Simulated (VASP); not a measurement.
# Al2Pd (Fm-3m) in VASP: a series of runs

One crystal, Al2Pd, is run at these levels: r2SCAN; tasks: single point.

Program: VASP 6.6.1. These are calculated values, not measurements. Logs are shortened: lines on timing, memory, paths and dates and some standing lists are left out, and cuts for length are marked.

## Step 1: The crystal as given

The structure is cubic, space group Fm-3m (No. 225). The conventional cell has a = 5.653 Å, b = 5.653 Å, c = 5.653 Å, α = 90.00°, β = 90.00°, γ = 90.00°. Al (site symmetry -43m) is surrounded by 4 Pd at 2.45 Å. Around Pd (site symmetry m-3m) lie 8 Al at 2.45 Å.

The cell comes from a database or a generator and needn't be the stable form of this composition.

## Step 2: Single point, r2SCAN

File POSCAR:

```
Al2Pd
1.0
    0.0000000000      2.8264930719      2.8264930719
    2.8264930719      0.0000000000      2.8264930719
    2.8264930719      2.8264930719      0.0000000000
Al Pd
2 1
Direct
    0.2500000000      0.2500000000      0.2500000000
    0.7500000000      0.7500000000      0.7500000000
    0.0000000000      0.0000000000      0.0000000000
```

File INCAR.step1:

```
ALGO = Normal ; EDIFF = 1E-4
ENCUT = 520 ; GGA = PE
ISMEAR = -1 ; LASPH = T
LCHARG = F ; LREAL = F
LWAVE = T ; NBANDS = 15
NELM = 100 ; PREC = Accurate
SIGMA = 0.01
```

File INCAR.step2:

```
ALGO = Normal ; EDIFF = 1E-7
ENCUT = 520 ; ISIF = 2
ISMEAR = -1 ; ISTART = 1
LASPH = T ; LCHARG = T
LELF = T ; LMIXTAU = T
LREAL = F ; LVHAR = T
LWAVE = F ; METAGGA = R2SCAN
NBANDS = 15 ; NELM = 100
PREC = Accurate ; SIGMA = 0.01
```

File KPOINTS:

```
k-points
0
Gamma
  7 7 7
```

Potentials or basis: VASP PAW PBE potentials, release 64 (Al, Pd).

Started as:

```
$ cat potpaw_PBE.64/Al/POTCAR potpaw_PBE.64/Pd/POTCAR > POTCAR
$ cp INCAR.step1 INCAR
$ mpirun -np 1 vasp_std > vasp.out
$ cp INCAR.step2 INCAR
$ mpirun -np 1 vasp_std > vasp.out
```

OUTCAR:

```text
EDIFF = 1E-7
   ENCUT = 520
   ISIF = 2
   ISMEAR = -1
   ISTART = 1
   LASPH = T
   LREAL = F
   METAGGA = R2SCAN
   NELM = 100
   PREC = Accurate

 ion  position               nearest neighbor table
   1  0.250  0.250  0.250-   3 2.45   3 2.45   3 2.45   3 2.45   2 2.83   2 2.83   2 2.83   2 2.83
                             2 2.83   2 2.83
   2  0.750  0.750  0.750-   3 2.45   3 2.45   3 2.45   3 2.45   1 2.83   1 2.83   1 2.83   1 2.83
                             1 2.83   1 2.83
   3  0.000  0.000  0.000-   2 2.45   2 2.45   2 2.45   1 2.45   2 2.45   1 2.45   1 2.45   1 2.45

  LATTYP: Found a face centered cubic cell.
 ALAT       =     5.6529861438

  Lattice vectors:

 A1 = (   0.0000000000,   2.8264930719,   2.8264930719)
 A2 = (   2.8264930719,   0.0000000000,   2.8264930719)
 A3 = (   2.8264930719,   2.8264930719,   0.0000000000)

Analysis of symmetry for initial positions (statically):
=====================================================================
 Subroutine PRICEL returns:
 Original cell was already a primitive cell.

 Routine SETGRP: Setting up the symmetry group for a
 face centered cubic supercell.

 Subroutine GETGRP returns: Found 48 space group operations
 (whereof 48 operations were pure point group operations)
 out of a pool of 48 trial point group operations.

The static configuration has the point symmetry O_h .

Analysis of symmetry for dynamics (positions and initial velocities):
=====================================================================
 Subroutine PRICEL returns:
 Original cell was already a primitive cell.

 Routine SETGRP: Setting up the symmetry group for a
 face centered cubic supercell.

 Subroutine GETGRP returns: Found 48 space group operations
 (whereof 48 operations were pure point group operations)
 out of a pool of 48 trial point group operations.

The dynamic configuration has the point symmetry O_h .

 Subroutine INISYM returns: Found 48 space group operations
 (whereof 48 operations are pure point group operations),
 and found     1 'primitive' translations

----------------------------------------------------------------------------------------

                                     Primitive cell

  volume of cell :      45.1621

  direct lattice vectors                    reciprocal lattice vectors
     0.000000000  2.826493072  2.826493072    -0.176897656  0.176897656  0.176897656
     2.826493072  0.000000000  2.826493072     0.176897656 -0.176897656  0.176897656
     2.826493072  2.826493072  0.000000000     0.176897656  0.176897656 -0.176897656

  length of vectors
     3.997264836  3.997264836  3.997264836     0.306395728  0.306395728  0.306395728

  position of ions in fractional coordinates (direct lattice)
     0.250000000  0.250000000  0.250000000
     0.750000000  0.750000000  0.750000000
     0.000000000  0.000000000  0.000000000

  ion indices of the primitive-cell ions
   primitive index   ion index
                 1           1
                 2           2
                 3           3

----------------------------------------------------------------------------------------

 KPOINTS: k-points

Automatic generation of k-mesh.
 Grid dimensions read from file:
 generate k-points for:    7    7    7

 Generating k-lattice:

  Cartesian coordinates                     Fractional coordinates (reciprocal lattice)
    -0.025271094  0.025271094  0.025271094     0.142857143  0.000000000  0.000000000
     0.025271094 -0.025271094  0.025271094     0.000000000  0.142857143  0.000000000
     0.025271094  0.025271094 -0.025271094     0.000000000  0.000000000  0.142857143

  Length of vectors
     0.043770818  0.043770818  0.043770818

  Shift w.r.t. Gamma in fractional coordinates (k-lattice)
     0.000000000  0.000000000  0.000000000

 Subroutine IBZKPT returns following result:
 ===========================================

 Found     20 irreducible k-points:

 Following reciprocal coordinates:
            Coordinates               Weight
  0.000000  0.000000  0.000000      1.000000
  0.142857  0.000000  0.000000      8.000000
  0.285714  0.000000  0.000000      8.000000
  0.428571  0.000000  0.000000      8.000000
  0.142857  0.142857  0.000000      6.000000
  0.285714  0.142857  0.000000     24.000000
[... 12 lines left out ...]
 -0.428571  0.428571  0.142857     24.000000
 -0.285714  0.428571  0.142857     24.000000
   k-points           NKPTS =     20   k-points in BZ     NKDIM =     20   number of bands    NBANDS=     15
   number of dos      NEDOS =    301   number of ions     NIONS =      3
   total plane-waves  NPLWV =  27000
   dimension x,y,z NGX =    30 NGY =   30 NGZ =   30
   dimension x,y,z NGXF=    60 NGYF=   60 NGZF=   60
   ions per type =               2   1
   NGX,Y,Z   is equivalent  to a cutoff of  12.48, 12.48, 12.48 a.u.
   NGXF,Y,Z  is equivalent  to a cutoff of  24.95, 24.95, 24.95 a.u.
 SYSTEM =  unknown system
   PREC   = accura    normal or accurate (medium, high low for compatibility)
   ISTART =      1    job   : 0-new  1-cont  2-samecut
   ICHARG =      0    charge: 1-file 2-atom 10-const
   ISPIN  =      1    spin polarized calculation?
   LNONCOLLINEAR =      F non collinear calculations
   LSORBIT =      F    spin-orbit coupling
   LASPH  =      T    aspherical Exc in radial PAW
   ENCUT  =  520.0 eV  38.22 Ry    6.18 a.u.   7.43  7.43  7.43*2*pi/ulx,y,z
   NELM   =    100;   NELMIN=  2; NELMDL=  0     # of ELM steps
   EDIFF  = 0.1E-06   stopping-criterion for ELM
   LREAL  =      F    real-space projection
   EDIFFG = 0.1E-05   stopping-criterion for IOM
   NSW    =      0    number of steps for IOM
   IBRION =     -1    ionic relax: 0-MD 1-quasi-New 2-CG
   NFREE  =      0    steps in history (QN), initial steepest desc. (CG)
   ISIF   =      2    stress and relaxation
   ISYM   =      2    0-nonsym 1-usesym 2-fastsym
   POTIM  = 0.5000    time-step for ionic-motion
   TEBEG  =    0.0;   TEEND  =   0.0 temperature during run
   PSTRESS=    0.0 pullay stress
   NELECT =      16.0000    total number of electrons
   NUPDOWN=      -1.0000    fix difference up-down
   EMIN   =  10.00;   EMAX   =-10.00  energy-range for DOS
   EFERMI =   0.00;   METHOD = LEGACY
   ISMEAR =    -1;   SIGMA  =   0.01  broadening in eV -4-tet -1-fermi 0-gaus
   EFERMI_NEDOS =   21; number of points for ismear=-14 and -15
   IALGO  =     38    algorithm
   IMIX   =      4    mixing-type and parameters
     AMIX     =   0.40;   BMIX     =  1.00
     AMIX_MAG =   1.60;   BMIX_MAG =  1.00
  volume/ion in A,a.u.               =      15.05       101.59
  Fermi-wavevector in a.u.,A,eV,Ry     =   1.158396  2.189050 18.257391  1.341880
  Thomas-Fermi vector in A             =   2.294998
   LORBIT       =      0    0 simple, 1 ext, 2 COOP (PROOUT), +10 PAW based schemes
   METAGGA = R2SCAN    functional components
   LHFCALC =     F    Hartree Fock is set to
   AEXX    =    0.0000 exact exchange contribution
   IVDW    =     0    specifies the selected vdW correction
   LEPSILON=     F    determine dielectric tensor
   LRPA    =     F    only Hartree local field effects (RPA)
 non-spin polarized calculation
  energy-cutoff  :      520.00
  volume of cell :       45.16
 maximum number of plane-waves:      1243
 NGX is ok and might be reduce to    30
   NGX = 15   NGY = 15   NGZ = 15

 number of electron      15.9999997 magnetization

 Free energy of the ion-electron system (eV)
  ---------------------------------------------------
  ext. energy  EPLUGINS =         0.00000000
  ---------------------------------------------------
  free energy    TOTEN  =       -37.95499545 eV

  energy without entropy =      -37.95132986  energy(sigma->0) =      -37.95316265

 E-fermi :   9.0947     XC(G=0): -11.9921

 val. band max:        9.0885709645   @ k =  -0.2857   0.1429   0.0000
 cond. band min:       9.0962943349   @ k =  -0.4286   0.2857   0.1429
 fundamental gap:      0.0077233704
 Fermi energy:         9.0946753464

 k-point     1 :       0.0000    0.0000    0.0000
  band No.  band energies     occupation
      1      -1.7885      2.00000
      2       3.3525      2.00000
      3       3.3525      2.00000
      4       3.3525      2.00000
      5       4.6451      2.00000
      6       4.6451      2.00000
      7      13.4626      0.00000
      8      13.4626      0.00000
      9      13.4626      0.00000
     10      14.2170      0.00000
     11      14.6313      0.00000
     12      14.6313      0.00000
     13      14.6313      0.00000
     14      16.8139      0.00000
     15      16.8139      0.00000

 k-point     2 :       0.1429    0.0000    0.0000
  band No.  band energies     occupation
      1      -1.4739      2.00000
      2       3.2251      2.00000
      3       3.4435      2.00000
      4       3.4435      2.00000
      5       4.6213      2.00000
      6       4.6213      2.00000
      7      10.6655      0.00000
      8      12.6109      0.00000
      9      12.6109      0.00000
     10      14.2809      0.00000
     11      15.6373      0.00000
     12      15.6373      0.00000
     13      15.8381      0.00000
     14      15.8381      0.00000
     15      16.2438      0.00000
[... 293 lines left out ...]
      3       3.2589      2.00000
      4       4.4924      2.00000
      5       4.6459      2.00000
      6       4.9255      2.00000
      7       5.9309      2.00000
      8       6.9548      2.00000
      9       7.9874      2.00000
     10      13.4420      0.00000
     11      14.0539      0.00000
     12      16.4688      0.00000
     13      19.3332      0.00000
     14      20.6856      0.00000
     15      21.8983      0.00000

 k-point    20 :      -0.2857    0.4286    0.1429
  band No.  band energies     occupation
      1       2.2884      2.00000
      2       2.6145      2.00000
      3       3.1735      2.00000
      4       4.1746      2.00000
      5       4.5002      2.00000
      6       5.1554      2.00000
      7       5.8014      2.00000
      8       6.3926      2.00000
      9       8.1509      2.00000
     10      13.7929      0.00000
     11      15.5394      0.00000
     12      16.1430      0.00000
     13      17.4568      0.00000
     14      20.2987      0.00000
     15      22.3047      0.00000

------------------------ aborting loop because EDIFF is reached ----------------------------------------

  FORCE on cell =-STRESS in cart. coord.  units (eV):
  Direction    XX          YY          ZZ          XY          YZ          ZX
  --------------------------------------------------------------------------------------
  -------------------------------------------------------------------------------------
  Total        5.8403227      5.8403227      5.8403227      0.0000000     -0.0000000      0.0000000
  in kB      207.1923193    207.1923193    207.1923193      0.0000000     -0.0000000      0.0000000
  external PRESSURE =     207.1923193 kB  Pullay stress =       0.0000000 kB

 VOLUME and BASIS-vectors are now :
 -----------------------------------------------------------------------------
  energy-cutoff  :      520.00
  volume of cell :       45.16
      direct lattice vectors                 reciprocal lattice vectors
     0.000000000  2.826493072  2.826493072    -0.176897656  0.176897656  0.176897656
     2.826493072  0.000000000  2.826493072     0.176897656 -0.176897656  0.176897656
     2.826493072  2.826493072  0.000000000     0.176897656  0.176897656 -0.176897656

 POSITION                                       TOTAL-FORCE (eV/Angst)
 -----------------------------------------------------------------------------------
      1.41325      1.41325      1.41325        -0.000000     -0.000000     -0.000000
      4.23974      4.23974      4.23974         0.000000      0.000000      0.000000
      0.00000      0.00000      0.00000        -0.000000     -0.000000     -0.000000
 -----------------------------------------------------------------------------------
    total drift:                                0.000000     -0.000000     -0.000000

  FREE ENERGIE OF THE ION-ELECTRON SYSTEM (eV)
  ---------------------------------------------------
  free  energy   TOTEN  =       -37.9549954482 eV

  energy  without entropy=      -37.9513298556  energy(sigma->0) =      -37.95316265
```

It took 49 s on 1 thread of Intel Xeon Platinum 8488C (Sapphire Rapids), shared host; peak memory 0.17 GiB.

What came out:

```
Free energy            : -37.9550 eV
Pressure               : 20.7 GPa
Band gap on the k mesh : none (metal or under the smearing width)
```

Levels at points of the mesh, in eV from the Fermi level:
| k point | band 4 | band 5 | band 6 | band 7 | band 8 | band 9 | band 10 | band 11 | band 12 | band 13 |
| --- | --- | --- | --- | --- | --- | --- | --- | --- | --- | --- |
| (0.00, 0.00, 0.00) | -5.74 | -4.45 | -4.45 | 4.37 | 4.37 | 4.37 | 5.12 | 5.54 | 5.54 | 5.54 |

Caveat: so large a pressure means that the cell lies far from this level's equilibrium, or that cutoff or potentials fall short; the potentials were made for another functional, which shifts forces and pressure.

## Step 3: Single point, r2SCAN

This run uses another cell than the first one, of 15.74 Å³/atom, 1.045 times its volume.

File POSCAR:

```
Al2Pd
1.0
    0.0000000000      2.8686857561      2.8686857561
    2.8686857561      0.0000000000      2.8686857561
    2.8686857561      2.8686857561      0.0000000000
Al Pd
2 1
Direct
    0.2500000000      0.2500000000      0.2500000000
    0.7500000000      0.7500000000      0.7500000000
    0.0000000000      0.0000000000      0.0000000000
```

File INCAR.step1:

```
PREC = Accurate
ENCUT = 520
ISMEAR = -1
SIGMA = 0.01
LREAL = F
LASPH = T
NELM = 80
NBANDS = 15
GGA = PE
ALGO = Normal
EDIFF = 1E-4
LWAVE = T
LCHARG = F
```

File INCAR.step2:

```
PREC = Accurate
ENCUT = 520
EDIFF = 1E-6
ISMEAR = -1
SIGMA = 0.01
LREAL = F
LASPH = T
NELM = 80
ALGO = Normal
ISIF = 2
LWAVE = F
LCHARG = T
METAGGA = R2SCAN
LMIXTAU = T
LELF = T
LVHAR = T
NBANDS = 15
ISTART = 1
```

File KPOINTS:

```
regular mesh
0
Gamma
  7 7 7
```

Potentials or basis: VASP PAW PBE potentials, release 64 (Al, Pd).

Started as:

```
$ cat potpaw_PBE.64/Al/POTCAR potpaw_PBE.64/Pd/POTCAR > POTCAR
$ cp INCAR.step1 INCAR
$ mpirun -np 1 vasp_std > vasp.out
$ cp INCAR.step2 INCAR
$ mpirun -np 1 vasp_std > vasp.out
```

It took 49 s on 1 thread of Intel Xeon Platinum 8488C (Sapphire Rapids), shared host; peak memory 0.17 GiB.

It converged, with:

```yaml
Free_energy: -38.1656 eV
Pressure: 12.4 GPa
Band_gap_on_the_k_mesh: none (metal or under the smearing width)
```

Levels at points of the mesh, in eV from the Fermi level:
| k point | band 5 | band 6 | band 7 | band 8 | band 9 | band 10 | band 11 | band 12 |
| --- | --- | --- | --- | --- | --- | --- | --- | --- |
| (0.00, 0.00, 0.00) | -4.23 | -4.23 | 4.35 | 4.35 | 4.35 | 4.70 | 5.30 | 5.30 |

Caveat: the PAW data sets were made with another functional, which shifts forces and pressure a little.
